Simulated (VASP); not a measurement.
# CsRb (Cmmm) in VASP: notebook

The runs below take CsRb through single point, with PBEsol.

Program: VASP 6.6.1. These are calculated values, not measurements. Logs are shortened: lines on timing, memory, paths and dates and some standing lists are left out, and cuts for length are marked.

**1. The cell of the first run**

Symmetry: Cmmm, No. 65, orthorhombic system. Conventional cell: a = 5.836 Å, b = 8.217 Å, c = 8.011 Å, α = 90.00°, β = 90.00°, γ = 90.00°.

**2. Single point, PBEsol (strain along c alone, the other axes held: -1.0 %)**

Contents of INCAR:

```
PREC     = Accurate       # precision mode
ENCUT    = 520            # plane-wave cutoff, eV
EDIFF    = 1E-6           # SCF threshold, eV
ISMEAR   = 0              # smearing method
SIGMA    = 0.1            # smearing width, eV
LREAL    = False          # projectors in reciprocal space
LASPH    = True           # aspherical terms in the spheres
NELM     = 100            # most SCF steps
ALGO     = Fast           # electronic algorithm
ISIF     = 2              # what is computed and relaxed
LWAVE    = False          # write WAVECAR
LCHARG   = False          # write CHGCAR
GGA      = PS             # functional
NBANDS   = 26             # bands
```

Contents of KPOINTS:

```
Automatic mesh
0
Gamma
  8 6 6
```

Contents of POSCAR:

```
CsRb
1.0
    5.8356346454      0.0000000000      0.0000000000
    0.0000000000      8.2166085644      0.0000000000
    0.0000000000      0.0000000000      8.0108311735
Cs Rb
2 2
Direct
    0.0000000000      0.0000000000      0.0000000000
    0.5000000000      0.5000000000      0.0000000000
    0.5000000000      0.0000000000      0.5000000000
    0.0000000000      0.5000000000      0.5000000000
```

Potentials or basis: VASP PAW PBE potentials, release 64 (Cs_sv, Rb_sv).

Run with:

```
cat potpaw_PBE.64/Cs_sv/POTCAR potpaw_PBE.64/Rb_sv/POTCAR > POTCAR
mpirun -np 1 vasp_std > vasp.out
```

OUTCAR:

```text
PREC = Accurate
   ENCUT = 520
   EDIFF = 1E-6
   ISMEAR = 0
   LREAL = False
   LASPH = True
   NELM = 100
   ISIF = 2
   GGA = PS

 ion  position               nearest neighbor table
   1  0.000  0.000  0.000-
   2  0.500  0.500  0.000-
   3  0.500  0.000  0.500-   4 5.04   4 5.04   4 5.04   4 5.04
   4  0.000  0.500  0.500-   3 5.04   3 5.04   3 5.04   3 5.04

  LATTYP: Found a simple orthorhombic cell.
 ALAT       =     5.8356346454
 B/A-ratio  =     1.3727437820
 C/A-ratio  =     1.4080059948

  Lattice vectors:

 A1 = (  -5.8356346454,   0.0000000000,   0.0000000000)
 A2 = (   0.0000000000,   0.0000000000,   8.0108311735)
 A3 = (   0.0000000000,   8.2166085644,   0.0000000000)

Analysis of symmetry for initial positions (statically):
=====================================================================
 Subroutine PRICEL returns following result:

  LATTYP: Found a base centered orthorhombic cell.
 ALAT       =     5.8356346454
 B/A-ratio  =     1.4080059948
 C/A-ratio  =     1.3727437820

  Lattice vectors:

 A1 = (   2.9178173227,  -4.1083042822,   0.0000000000)
 A2 = (   2.9178173227,   4.1083042822,   0.0000000000)
 A3 = (   0.0000000000,   0.0000000000,   8.0108311735)

   2 primitive cells build up your supercell.

 Routine SETGRP: Setting up the symmetry group for a
 simple orthorhombic supercell.

 Subroutine GETGRP returns: Found  8 space group operations
 (whereof  8 operations were pure point group operations)
 out of a pool of  8 trial point group operations.

The static configuration has the point symmetry D_2h.

Analysis of symmetry for dynamics (positions and initial velocities):
=====================================================================
 Subroutine PRICEL returns following result:

  LATTYP: Found a base centered orthorhombic cell.
 ALAT       =     5.8356346454
 B/A-ratio  =     1.4080059948
 C/A-ratio  =     1.3727437820

  Lattice vectors:

 A1 = (   2.9178173227,  -4.1083042822,   0.0000000000)
 A2 = (   2.9178173227,   4.1083042822,   0.0000000000)
 A3 = (   0.0000000000,   0.0000000000,   8.0108311735)

   2 primitive cells build up your supercell.

 Routine SETGRP: Setting up the symmetry group for a
 simple orthorhombic supercell.

 Subroutine GETGRP returns: Found  8 space group operations
 (whereof  8 operations were pure point group operations)
 out of a pool of  8 trial point group operations.

The dynamic configuration has the point symmetry D_2h.

 Subroutine INISYM returns: Found  8 space group operations
 (whereof  8 operations are pure point group operations),
 and found     2 'primitive' translations

----------------------------------------------------------------------------------------

                                     Primitive cell

  volume of cell :     192.0562

  direct lattice vectors                    reciprocal lattice vectors
     2.917817323 -4.108304282  0.000000000     0.171360968 -0.121704715  0.000000000
     2.917817323  4.108304282  0.000000000     0.171360968  0.121704715  0.000000000
     0.000000000  0.000000000  8.010831173     0.000000000  0.000000000  0.124830992

  length of vectors
     5.039029867  5.039029867  8.010831173     0.210182347  0.210182347  0.124830992

  position of ions in fractional coordinates (direct lattice)
     0.000000000  0.000000000  0.000000000
     0.500000000  0.500000000  0.500000000

  ion indices of the primitive-cell ions
   primitive index   ion index
                 1           1
                 2           3

----------------------------------------------------------------------------------------

 KPOINTS: Automatic mesh

Automatic generation of k-mesh.
 Grid dimensions read from file:
 generate k-points for:    8    6    6

 Generating k-lattice:

  Cartesian coordinates                     Fractional coordinates (reciprocal lattice)
     0.021420121  0.000000000  0.000000000     0.125000000  0.000000000  0.000000000
     0.000000000  0.020284119  0.000000000     0.000000000  0.166666667  0.000000000
     0.000000000  0.000000000  0.020805165     0.000000000  0.000000000  0.166666667

  Length of vectors
     0.021420121  0.020284119  0.020805165

  Shift w.r.t. Gamma in fractional coordinates (k-lattice)
     0.000000000  0.000000000  0.000000000

 Subroutine IBZKPT returns following result:
 ===========================================

 Found     80 irreducible k-points:

 Following reciprocal coordinates:
            Coordinates               Weight
  0.000000  0.000000  0.000000      1.000000
  0.125000  0.000000  0.000000      2.000000
  0.250000  0.000000  0.000000      2.000000
  0.375000  0.000000  0.000000      2.000000
  0.500000  0.000000  0.000000      1.000000
  0.000000  0.166667  0.000000      2.000000
[... 16 lines left out ...]
  0.250000  0.000000  0.166667      4.000000
  0.375000  0.000000  0.166667      4.000000
 [... further k-points ...]
   k-points           NKPTS =     80   k-points in BZ     NKDIM =     80   number of bands    NBANDS=     26
   number of dos      NEDOS =    301   number of ions     NIONS =      4
   total plane-waves  NPLWV = 184320
   dimension x,y,z NGX =    48 NGY =   64 NGZ =   60
   dimension x,y,z NGXF=    96 NGYF=  128 NGZF=  120
   ions per type =               2   2
   NGX,Y,Z   is equivalent  to a cutoff of  13.67, 12.95, 12.45 a.u.
   NGXF,Y,Z  is equivalent  to a cutoff of  27.35, 25.90, 24.90 a.u.
 SYSTEM =  unknown system
   PREC   = accura    normal or accurate (medium, high low for compatibility)
   ISTART =      0    job   : 0-new  1-cont  2-samecut
   ICHARG =      2    charge: 1-file 2-atom 10-const
   ISPIN  =      1    spin polarized calculation?
   LNONCOLLINEAR =      F non collinear calculations
   LSORBIT =      F    spin-orbit coupling
   LASPH  =      T    aspherical Exc in radial PAW
   ENCUT  =  520.0 eV  38.22 Ry    6.18 a.u.  10.85 15.28 14.89*2*pi/ulx,y,z
   NELM   =    100;   NELMIN=  2; NELMDL= -5     # of ELM steps
   EDIFF  = 0.1E-05   stopping-criterion for ELM
   LREAL  =      F    real-space projection
   EDIFFG = 0.1E-04   stopping-criterion for IOM
   NSW    =      0    number of steps for IOM
   IBRION =     -1    ionic relax: 0-MD 1-quasi-New 2-CG
   NFREE  =      0    steps in history (QN), initial steepest desc. (CG)
   ISIF   =      2    stress and relaxation
   ISYM   =      2    0-nonsym 1-usesym 2-fastsym
   POTIM  = 0.5000    time-step for ionic-motion
   TEBEG  =    0.0;   TEEND  =   0.0 temperature during run
   PSTRESS=    0.0 pullay stress
   NELECT =      36.0000    total number of electrons
   NUPDOWN=      -1.0000    fix difference up-down
   EMIN   =  10.00;   EMAX   =-10.00  energy-range for DOS
   EFERMI =   0.00;   METHOD = LEGACY
   ISMEAR =     0;   SIGMA  =   0.10  broadening in eV -4-tet -1-fermi 0-gaus
   EFERMI_NEDOS =   21; number of points for ismear=-14 and -15
   IALGO  =     68    algorithm
   IMIX   =      4    mixing-type and parameters
     AMIX     =   0.40;   BMIX     =  1.00
     AMIX_MAG =   1.60;   BMIX_MAG =  1.00
  volume/ion in A,a.u.               =      96.03       648.03
  Fermi-wavevector in a.u.,A,eV,Ry     =   0.743629  1.405255  7.523803  0.552984
  Thomas-Fermi vector in A             =   1.838790
   LORBIT       =      0    0 simple, 1 ext, 2 COOP (PROOUT), +10 PAW based schemes
   GGA     = PS    functional components
   LHFCALC =     F    Hartree Fock is set to
   AEXX    =    0.0000 exact exchange contribution
   IVDW    =     0    specifies the selected vdW correction
   LEPSILON=     F    determine dielectric tensor
   LRPA    =     F    only Hartree local field effects (RPA)
 non-spin polarized calculation
 RMM-DIIS sequential band-by-band and
 Gauss-broadening in eV      SIGMA  =   0.10
  energy-cutoff  :      520.00
  volume of cell :      384.11
 maximum number of plane-waves:     10388
 NGX is ok and might be reduce to    48
   NGX = 21   NGY = 31   NGZ = 29

 number of electron      36.0000003 magnetization

 Free energy of the ion-electron system (eV)
  ---------------------------------------------------
  ext. energy  EPLUGINS =         0.00000000
  ---------------------------------------------------
  free energy    TOTEN  =        -3.93147592 eV

  energy without entropy =       -3.90822818  energy(sigma->0) =       -3.91985205

 E-fermi :   0.3530     XC(G=0):  -5.6800

 val. band max:        0.3409044459   @ k =   0.2500   0.3333   0.5000
 cond. band min:       0.3597744232   @ k =   0.1250   0.1667   0.1667
 fundamental gap:      0.0188699773
 Fermi energy:         0.3530212911

 k-point     1 :       0.0000    0.0000    0.0000
  band No.  band energies     occupation
      1     -28.4802      2.00000
      2     -28.4776      2.00000
      3     -23.4525      2.00000
      4     -23.4402      2.00000
      5     -12.5939      2.00000
      6     -12.5907      2.00000
[... 18 lines left out ...]
     25       2.3239      0.00000
     26       3.3876      0.00000

 k-point     2 :       0.1250    0.0000    0.0000
  band No.  band energies     occupation
      1     -28.4801      2.00000
      2     -28.4777      2.00000
      3     -23.4519      2.00000
      4     -23.4406      2.00000
      5     -12.5914      2.00000
      6     -12.5900      2.00000
[... 18 lines left out ...]
     25       2.1896      0.00000
     26       3.2670      0.00000

 k-point     3 :       0.2500    0.0000    0.0000
  band No.  band energies     occupation
      1     -28.4797      2.00000
      2     -28.4779      2.00000
      3     -23.4503      2.00000
      4     -23.4416      2.00000
      5     -12.5881      2.00000
      6     -12.5842      2.00000
[... 572 lines left out ...]
 k-point    23 :       0.2500    0.0000    0.1667
  band No.  band energies     occupation
      1     -28.4797      2.00000
      2     -28.4779      2.00000
      3     -23.4503      2.00000
      4     -23.4416      2.00000
      5     -12.5880      2.00000
      6     -12.5842      2.00000
[... 18 lines left out ...]
     25       1.8939      0.00000
     26       2.8345      0.00000

 k-point    24 :       0.3750    0.0000    0.1667
  band No.  band energies     occupation
      1     -28.4793      2.00000
      2     -28.4783      2.00000
      3     -23.4481      2.00000
      4     -23.4434      2.00000
      5     -12.5856      2.00000
      6     -12.5814      2.00000
[... 18 lines left out ...]
     25       1.7182      0.00000
     26       2.4752      0.00000

 [... further k-points ...]

------------------------ aborting loop because EDIFF is reached ----------------------------------------

  FORCE on cell =-STRESS in cart. coord.  units (eV):
  Direction    XX          YY          ZZ          XY          YZ          ZX
  --------------------------------------------------------------------------------------
  -------------------------------------------------------------------------------------
  Total       -0.0078617     -0.0463459      0.1115043      0.0000000      0.0000000     -0.0000000
  in kB       -0.0327922     -0.1933143      0.4650976      0.0000000      0.0000000     -0.0000000
  external PRESSURE =       0.0796637 kB  Pullay stress =       0.0000000 kB

 VOLUME and BASIS-vectors are now :
 -----------------------------------------------------------------------------
  energy-cutoff  :      520.00
  volume of cell :      384.11
      direct lattice vectors                 reciprocal lattice vectors
     5.835634645  0.000000000  0.000000000     0.171360968  0.000000000  0.000000000
     0.000000000  8.216608564  0.000000000     0.000000000  0.121704715  0.000000000
     0.000000000  0.000000000  8.010831173     0.000000000  0.000000000  0.124830992

 POSITION                                       TOTAL-FORCE (eV/Angst)
 -----------------------------------------------------------------------------------
      0.00000      0.00000      0.00000         0.000000      0.000000      0.000000
      2.91782      4.10830      0.00000         0.000000      0.000000      0.000000
      2.91782      0.00000      4.00542         0.000000      0.000000     -0.000000
      0.00000      4.10830      4.00542         0.000000     -0.000000      0.000000
 -----------------------------------------------------------------------------------
    total drift:                                0.000000      0.000000     -0.000000

  FREE ENERGIE OF THE ION-ELECTRON SYSTEM (eV)
  ---------------------------------------------------
  free  energy   TOTEN  =        -3.9314759233 eV

  energy  without entropy=       -3.9082281849  energy(sigma->0) =       -3.91985205
```

Run time: 17 min. Hardware: 1 thread of Intel Xeon Platinum 8488C (Sapphire Rapids), shared host; peak memory 0.9 GiB.

Results:

```
Free energy            : -3.9315 eV
Pressure               : 0.0 GPa
Band gap on the k mesh : zero (bands 18 and 19 overlap by 0.84 eV)
```

Levels at points of the mesh, in eV from the Fermi level:
```tsv
k point	band 14	band 15	band 16	band 17	band 18	band 19	band 20	band 21	band 22	band 23
(0.00, 0.00, 0.00)	-10.57	-10.54	-10.51	-1.90	0.02	0.13	0.86	0.86	0.86	0.99
(0.50, 0.00, 0.00)	-10.60	-10.58	-10.58	-0.56	-0.56	1.10	1.10	1.12	1.12	1.13
(0.00, 0.50, 0.00)	-10.58	-10.58	-10.58	-1.19	-1.19	0.74	0.74	0.91	0.91	1.90
(0.50, 0.50, 0.00)	-10.58	-10.53	-10.53	-0.09	-0.09	0.04	0.04	1.05	1.05	1.41
(0.00, 0.00, 0.50)	-10.57	-10.54	-10.51	-1.16	-1.15	0.48	0.58	0.99	1.15	1.85
(0.50, 0.00, 0.50)	-10.60	-10.58	-10.58	-0.11	-0.11	0.12	0.12	1.28	1.28	1.32
(0.00, 0.50, 0.50)	-10.59	-10.58	-10.58	-0.58	-0.58	-0.46	-0.46	1.68	1.68	2.05
(0.50, 0.50, 0.50)	-10.58	-10.53	-10.53	-0.04	-0.04	0.18	0.18	0.81	0.81	0.97
```

Caveat: the cell differs from its parent crystal (strain along c alone, the other axes held: -1.0 %); the PAW data sets were made with another functional, which shifts forces and pressure a little; spin-orbit coupling is left out, which moves the levels of the heavy elements.

(Part 1 of 3 ends here.)

The gap in the log of VASP goes by the Fermi energy; the results here count the filled bands.